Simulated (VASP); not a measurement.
# KNiF3 (Pm-3m) in VASP: single point with r2SCAN

Aim: the single point of KNiF3 with r2SCAN.

All numbers are computed with VASP 6.6.1; they aren't measurements. Logs are shortened: lines on timing, memory, paths and dates and some standing lists are left out, and cuts for length are marked.

## Step 1: The cell of the first run

It takes space group Pm-3m (No. 221, cubic). The conventional cell has a = 4.008 Å, b = 4.008 Å, c = 4.008 Å, α = 90.00°, β = 90.00°, γ = 90.00°. Within 3.7 Å of K (site symmetry m-3m) lie 12 F at 2.83 Å and 8 Ni at 3.47 Å. Ni (site symmetry m-3m) has 6 F at 2.00 Å within 2.7 Å. F (site symmetry 4/mmm) has 2 Ni at 2.00 Å within 2.7 Å.

## Step 2: Single point, r2SCAN, collinear spin, ferromagnetic start

POSCAR

```
KNiF3
1.0
    4.0080715300      0.0000000000      0.0000000000
    0.0000000000      4.0080715300      0.0000000000
    0.0000000000      0.0000000000      4.0080715300
K Ni F
1 1 3
Direct
    0.0000000000      0.0000000000      0.0000000000
    0.5000000000      0.5000000000      0.5000000000
    0.0000000000      0.5000000000      0.5000000000
    0.5000000000      0.0000000000      0.5000000000
    0.5000000000      0.5000000000      0.0000000000
```

INCAR.step1

```
SYSTEM = KNiF3
PREC = Accurate ; ENCUT = 520
ISMEAR = 0 ; SIGMA = 0.02
LREAL = .FALSE. ; LASPH = .TRUE.
NELM = 150 ; ISPIN = 2
MAGMOM = 0 1.92 0 0 0 ; LMAXMIX = 4
NBANDS = 32 ; GGA = PE
ALGO = Normal ; EDIFF = 1E-4
LWAVE = .TRUE. ; LCHARG = .FALSE.
```

INCAR.step2

```
SYSTEM = KNiF3
PREC = Accurate ; ENCUT = 520
EDIFF = 1E-6 ; ISMEAR = 0
SIGMA = 0.02 ; LREAL = .FALSE.
LASPH = .TRUE. ; NELM = 150
ALGO = Normal ; ISIF = 2
LWAVE = .FALSE. ; LCHARG = .FALSE.
ISPIN = 2 ; MAGMOM = 0 1.92 0 0 0
LORBIT = 11 ; LMAXMIX = 4
METAGGA = R2SCAN ; LMIXTAU = .TRUE.
NBANDS = 32 ; ISTART = 1
```

KPOINTS

```
Automatic mesh
0
G
  8 8 8
  0 0 0
```

Potentials or basis: VASP PAW PBE potentials, release 64 (K_sv, Ni, F).

Command:

```bash
$ cat potpaw_PBE.64/K_sv/POTCAR potpaw_PBE.64/Ni/POTCAR potpaw_PBE.64/F/POTCAR > POTCAR
$ cp INCAR.step1 INCAR
$ mpirun -np 1 vasp_std > vasp.out
$ cp INCAR.step2 INCAR
$ mpirun -np 1 vasp_std > vasp.out
```

OUTCAR:

```text
SYSTEM = KNiF3
   PREC = Accurate
   ENCUT = 520
   EDIFF = 1E-6
   ISMEAR = 0
   LREAL = .FALSE.
   LASPH = .TRUE.
   NELM = 150
   ISIF = 2
   ISPIN = 2
   LORBIT = 11
   METAGGA = R2SCAN
   ISTART = 1

 ion  position               nearest neighbor table
   1  0.000  0.000  0.000-   3 2.83   4 2.83   5 2.83   3 2.83   4 2.83   3 2.83   5 2.83   3 2.83
                             4 2.83   5 2.83   4 2.83   5 2.83
   2  0.500  0.500  0.500-   3 2.00   4 2.00   5 2.00   5 2.00   4 2.00   3 2.00
   3  0.000  0.500  0.500-   2 2.00   2 2.00   1 2.83   1 2.83   1 2.83   1 2.83
   4  0.500  0.000  0.500-   2 2.00   2 2.00   1 2.83   1 2.83   1 2.83   1 2.83
   5  0.500  0.500  0.000-   2 2.00   2 2.00   1 2.83   1 2.83   1 2.83   1 2.83

  LATTYP: Found a simple cubic cell.
 ALAT       =     4.0080715300

  Lattice vectors:

 A1 = (   4.0080715300,   0.0000000000,   0.0000000000)
 A2 = (   0.0000000000,   4.0080715300,   0.0000000000)
 A3 = (   0.0000000000,   0.0000000000,   4.0080715300)

Analysis of symmetry for initial positions (statically):
=====================================================================
 Subroutine PRICEL returns:
 Original cell was already a primitive cell.

 Routine SETGRP: Setting up the symmetry group for a
 simple cubic supercell.

 Subroutine GETGRP returns: Found 48 space group operations
 (whereof 48 operations were pure point group operations)
 out of a pool of 48 trial point group operations.

The static configuration has the point symmetry O_h .

Analysis of symmetry for dynamics (positions and initial velocities):
=====================================================================
 Subroutine PRICEL returns:
 Original cell was already a primitive cell.

 Routine SETGRP: Setting up the symmetry group for a
 simple cubic supercell.

 Subroutine GETGRP returns: Found 48 space group operations
 (whereof 48 operations were pure point group operations)
 out of a pool of 48 trial point group operations.

The dynamic configuration has the point symmetry O_h .

Analysis of structural, dynamic, and magnetic symmetry:
=====================================================================
 Subroutine PRICEL returns:
 Original cell was already a primitive cell.

 Routine SETGRP: Setting up the symmetry group for a
 simple cubic supercell.

[... 132 lines left out ...]
  Fermi-wavevector in a.u.,A,eV,Ry     =   1.396881  2.639722 26.548723  1.951276
  Thomas-Fermi vector in A             =   2.520192
   LORBIT       =     11    0 simple, 1 ext, 2 COOP (PROOUT), +10 PAW based schemes
   METAGGA = R2SCAN    functional components
   LHFCALC =     F    Hartree Fock is set to
   AEXX    =    0.0000 exact exchange contribution
   IVDW    =     0    specifies the selected vdW correction
   LEPSILON=     F    determine dielectric tensor
   LRPA    =     F    only Hartree local field effects (RPA)
 spin polarized calculation
 Gauss-broadening in eV      SIGMA  =   0.02
  energy-cutoff  :      520.00
  volume of cell :       64.39
 maximum number of plane-waves:      1763
 NGX is ok and might be reduce to    30
   NGX = 15   NGY = 15   NGZ = 15

 number of electron      39.9999940 magnetization       1.9999982

 Free energy of the ion-electron system (eV)
  ---------------------------------------------------
  ext. energy  EPLUGINS =         0.00000000
  ---------------------------------------------------
  free energy    TOTEN  =       -40.33319267 eV

  energy without entropy =      -40.33319267  energy(sigma->0) =      -40.33319267

 E-fermi :   1.0206     XC(G=0): -10.6195

 val. band max:        0.8937932762   @ k =   0.5000   0.5000   0.5000
 cond. band min:       3.2784506731   @ k =   0.0000   0.0000   0.0000
 fundamental gap:      2.3846573968
 Fermi energy:         1.0206415302

 spin component 1

 k-point     1 :       0.0000    0.0000    0.0000
  band No.  band energies     occupation
      1     -28.1178      1.00000
      2     -23.0349      1.00000
      3     -22.4526      1.00000
      4     -22.4526      1.00000
      5     -10.8423      1.00000
      6     -10.8423      1.00000
[... 829 lines left out ...]
     31      15.6212      0.00000
     32      16.7870      0.00000

 [... further k-points ...]

 spin component 2

 k-point     1 :       0.0000    0.0000    0.0000
  band No.  band energies     occupation
      1     -28.1180      1.00000
      2     -22.8793      1.00000
      3     -22.2769      1.00000
      4     -22.2769      1.00000
      5     -10.8421      1.00000
      6     -10.8421      1.00000
[... 829 lines left out ...]
     31      15.8536      0.00000
     32      16.9738      0.00000

 [... further k-points ...]
[... 5 lines left out ...]
  --------------------------------------------------------------------------------------
  -------------------------------------------------------------------------------------
  Total       -0.0714383     -0.0714383     -0.0714383     -0.0000000      0.0000000     -0.0000000
  in kB       -1.7776044     -1.7776044     -1.7776044     -0.0000000      0.0000000     -0.0000000
  external PRESSURE =      -1.7776044 kB  Pullay stress =       0.0000000 kB

 VOLUME and BASIS-vectors are now :
 -----------------------------------------------------------------------------
  energy-cutoff  :      520.00
  volume of cell :       64.39
      direct lattice vectors                 reciprocal lattice vectors
     4.008071530  0.000000000  0.000000000     0.249496545  0.000000000  0.000000000
     0.000000000  4.008071530  0.000000000     0.000000000  0.249496545  0.000000000
     0.000000000  0.000000000  4.008071530     0.000000000  0.000000000  0.249496545

 POSITION                                       TOTAL-FORCE (eV/Angst)
 -----------------------------------------------------------------------------------
      0.00000      0.00000      0.00000         0.000000      0.000000      0.000000
      2.00404      2.00404      2.00404         0.000000      0.000000      0.000000
      0.00000      2.00404      2.00404         0.000000      0.000000      0.000000
      2.00404      0.00000      2.00404         0.000000      0.000000      0.000000
      2.00404      2.00404      0.00000         0.000000      0.000000      0.000000
 -----------------------------------------------------------------------------------
    total drift:                                0.000000      0.000000     -0.000000

  FREE ENERGIE OF THE ION-ELECTRON SYSTEM (eV)
  ---------------------------------------------------
  free  energy   TOTEN  =       -40.3331926661 eV

  energy  without entropy=      -40.3331926661  energy(sigma->0) =      -40.33319267

 total charge

# of ion       s       p       d       tot
------------------------------------------
    1        1.956   5.685   0.023   7.664
    2        0.286   0.382   8.112   8.779
    3        1.735   4.399   0.000   6.134
    4        1.735   4.399   0.000   6.134
    5        1.735   4.399   0.000   6.134
--------------------------------------------------
tot          7.447  19.264   8.134  34.846

 magnetization (x)

# of ion       s       p       d       tot
------------------------------------------
    1       -0.000  -0.000  -0.000  -0.001
    2        0.013   0.013   1.774   1.800
    3        0.006   0.058   0.000   0.063
    4        0.006   0.058   0.000   0.063
    5        0.006   0.058   0.000   0.063
--------------------------------------------------
tot          0.031   0.185   1.774   1.989
```

OUTCAR.step1:

```text
SYSTEM = KNiF3
   PREC = Accurate
   ENCUT = 520
   ISMEAR = 0
   LREAL = .FALSE.
   LASPH = .TRUE.
[... 1935 lines left out ...]
      0.00000      2.00404      2.00404         0.000000      0.000000      0.000000
      2.00404      0.00000      2.00404         0.000000      0.000000      0.000000
      2.00404      2.00404      0.00000         0.000000      0.000000      0.000000
 -----------------------------------------------------------------------------------
    total drift:                                0.000000      0.000000     -0.000000

  FREE ENERGIE OF THE ION-ELECTRON SYSTEM (eV)
  ---------------------------------------------------
  free  energy   TOTEN  =       -22.7901664706 eV

  energy  without entropy=      -22.7901664706  energy(sigma->0) =      -22.79016647
```

OSZICAR.step1:

```text
N       E                     dE             d eps       ncg     rms          rms(c)
DAV:   1     0.389303066673E+03    0.38930E+03   -0.20249E+04  4480   0.139E+03
DAV:   2     0.840393229588E+01   -0.38090E+03   -0.35670E+03  4848   0.378E+02
DAV:   3    -0.251022129816E+02   -0.33506E+02   -0.33003E+02  5440   0.119E+02
DAV:   4    -0.259174685462E+02   -0.81526E+00   -0.81347E+00  6496   0.173E+01
DAV:   5    -0.259287785335E+02   -0.11310E-01   -0.11307E-01  5600   0.183E+00    0.161E+01
DAV:   6    -0.227705707525E+02    0.31582E+01   -0.16160E+01  5824   0.419E+01    0.162E+01
DAV:   7    -0.228158308498E+02   -0.45260E-01   -0.17195E+00  5744   0.176E+01    0.835E+00
DAV:   8    -0.227829875883E+02    0.32843E-01   -0.21100E-01  5808   0.455E+00    0.481E+00
DAV:   9    -0.227886988935E+02   -0.57113E-02   -0.26837E-02  6456   0.244E+00    0.538E-01
DAV:  10    -0.227897225835E+02   -0.10237E-02   -0.94731E-03  6432   0.935E-01    0.154E-01
DAV:  11    -0.227900047761E+02   -0.28219E-03   -0.91333E-04  5512   0.266E-01    0.974E-02
DAV:  12    -0.227901189662E+02   -0.11419E-03   -0.51459E-05  3792   0.625E-02    0.533E-02
DAV:  13    -0.227901664706E+02   -0.47504E-04   -0.40505E-05  3656   0.586E-02
   1 F= -.22790166E+02 E0= -.22790166E+02  d E =-.674226E-14  mag=     2.0000
```

Run time: 3.2 min. Hardware: 1 thread of Intel Xeon 6975P-C (Granite Rapids), shared host; peak memory 0.26 GiB.

Results:

```yaml
Free_energy: -40.3332 eV
Pressure: -0.2 GPa
Band_gap_on_the_k_mesh: 2.38 eV (least direct gap 2.68 eV)
Net_moment: 2.00 μB per cell
Site_moments: K -0.00; Ni +1.80; F +0.06 μB
Valence_electrons_inside_the_program's_atomic_spheres: K 7.66; Ni 8.78; F 6.13
```

Caveat: the PAW data sets were made with another functional, which shifts forces and pressure a little; a cell with one magnetic atom can't hold antiferromagnetic order, which such compounds often take. A k mesh can miss the band edges.
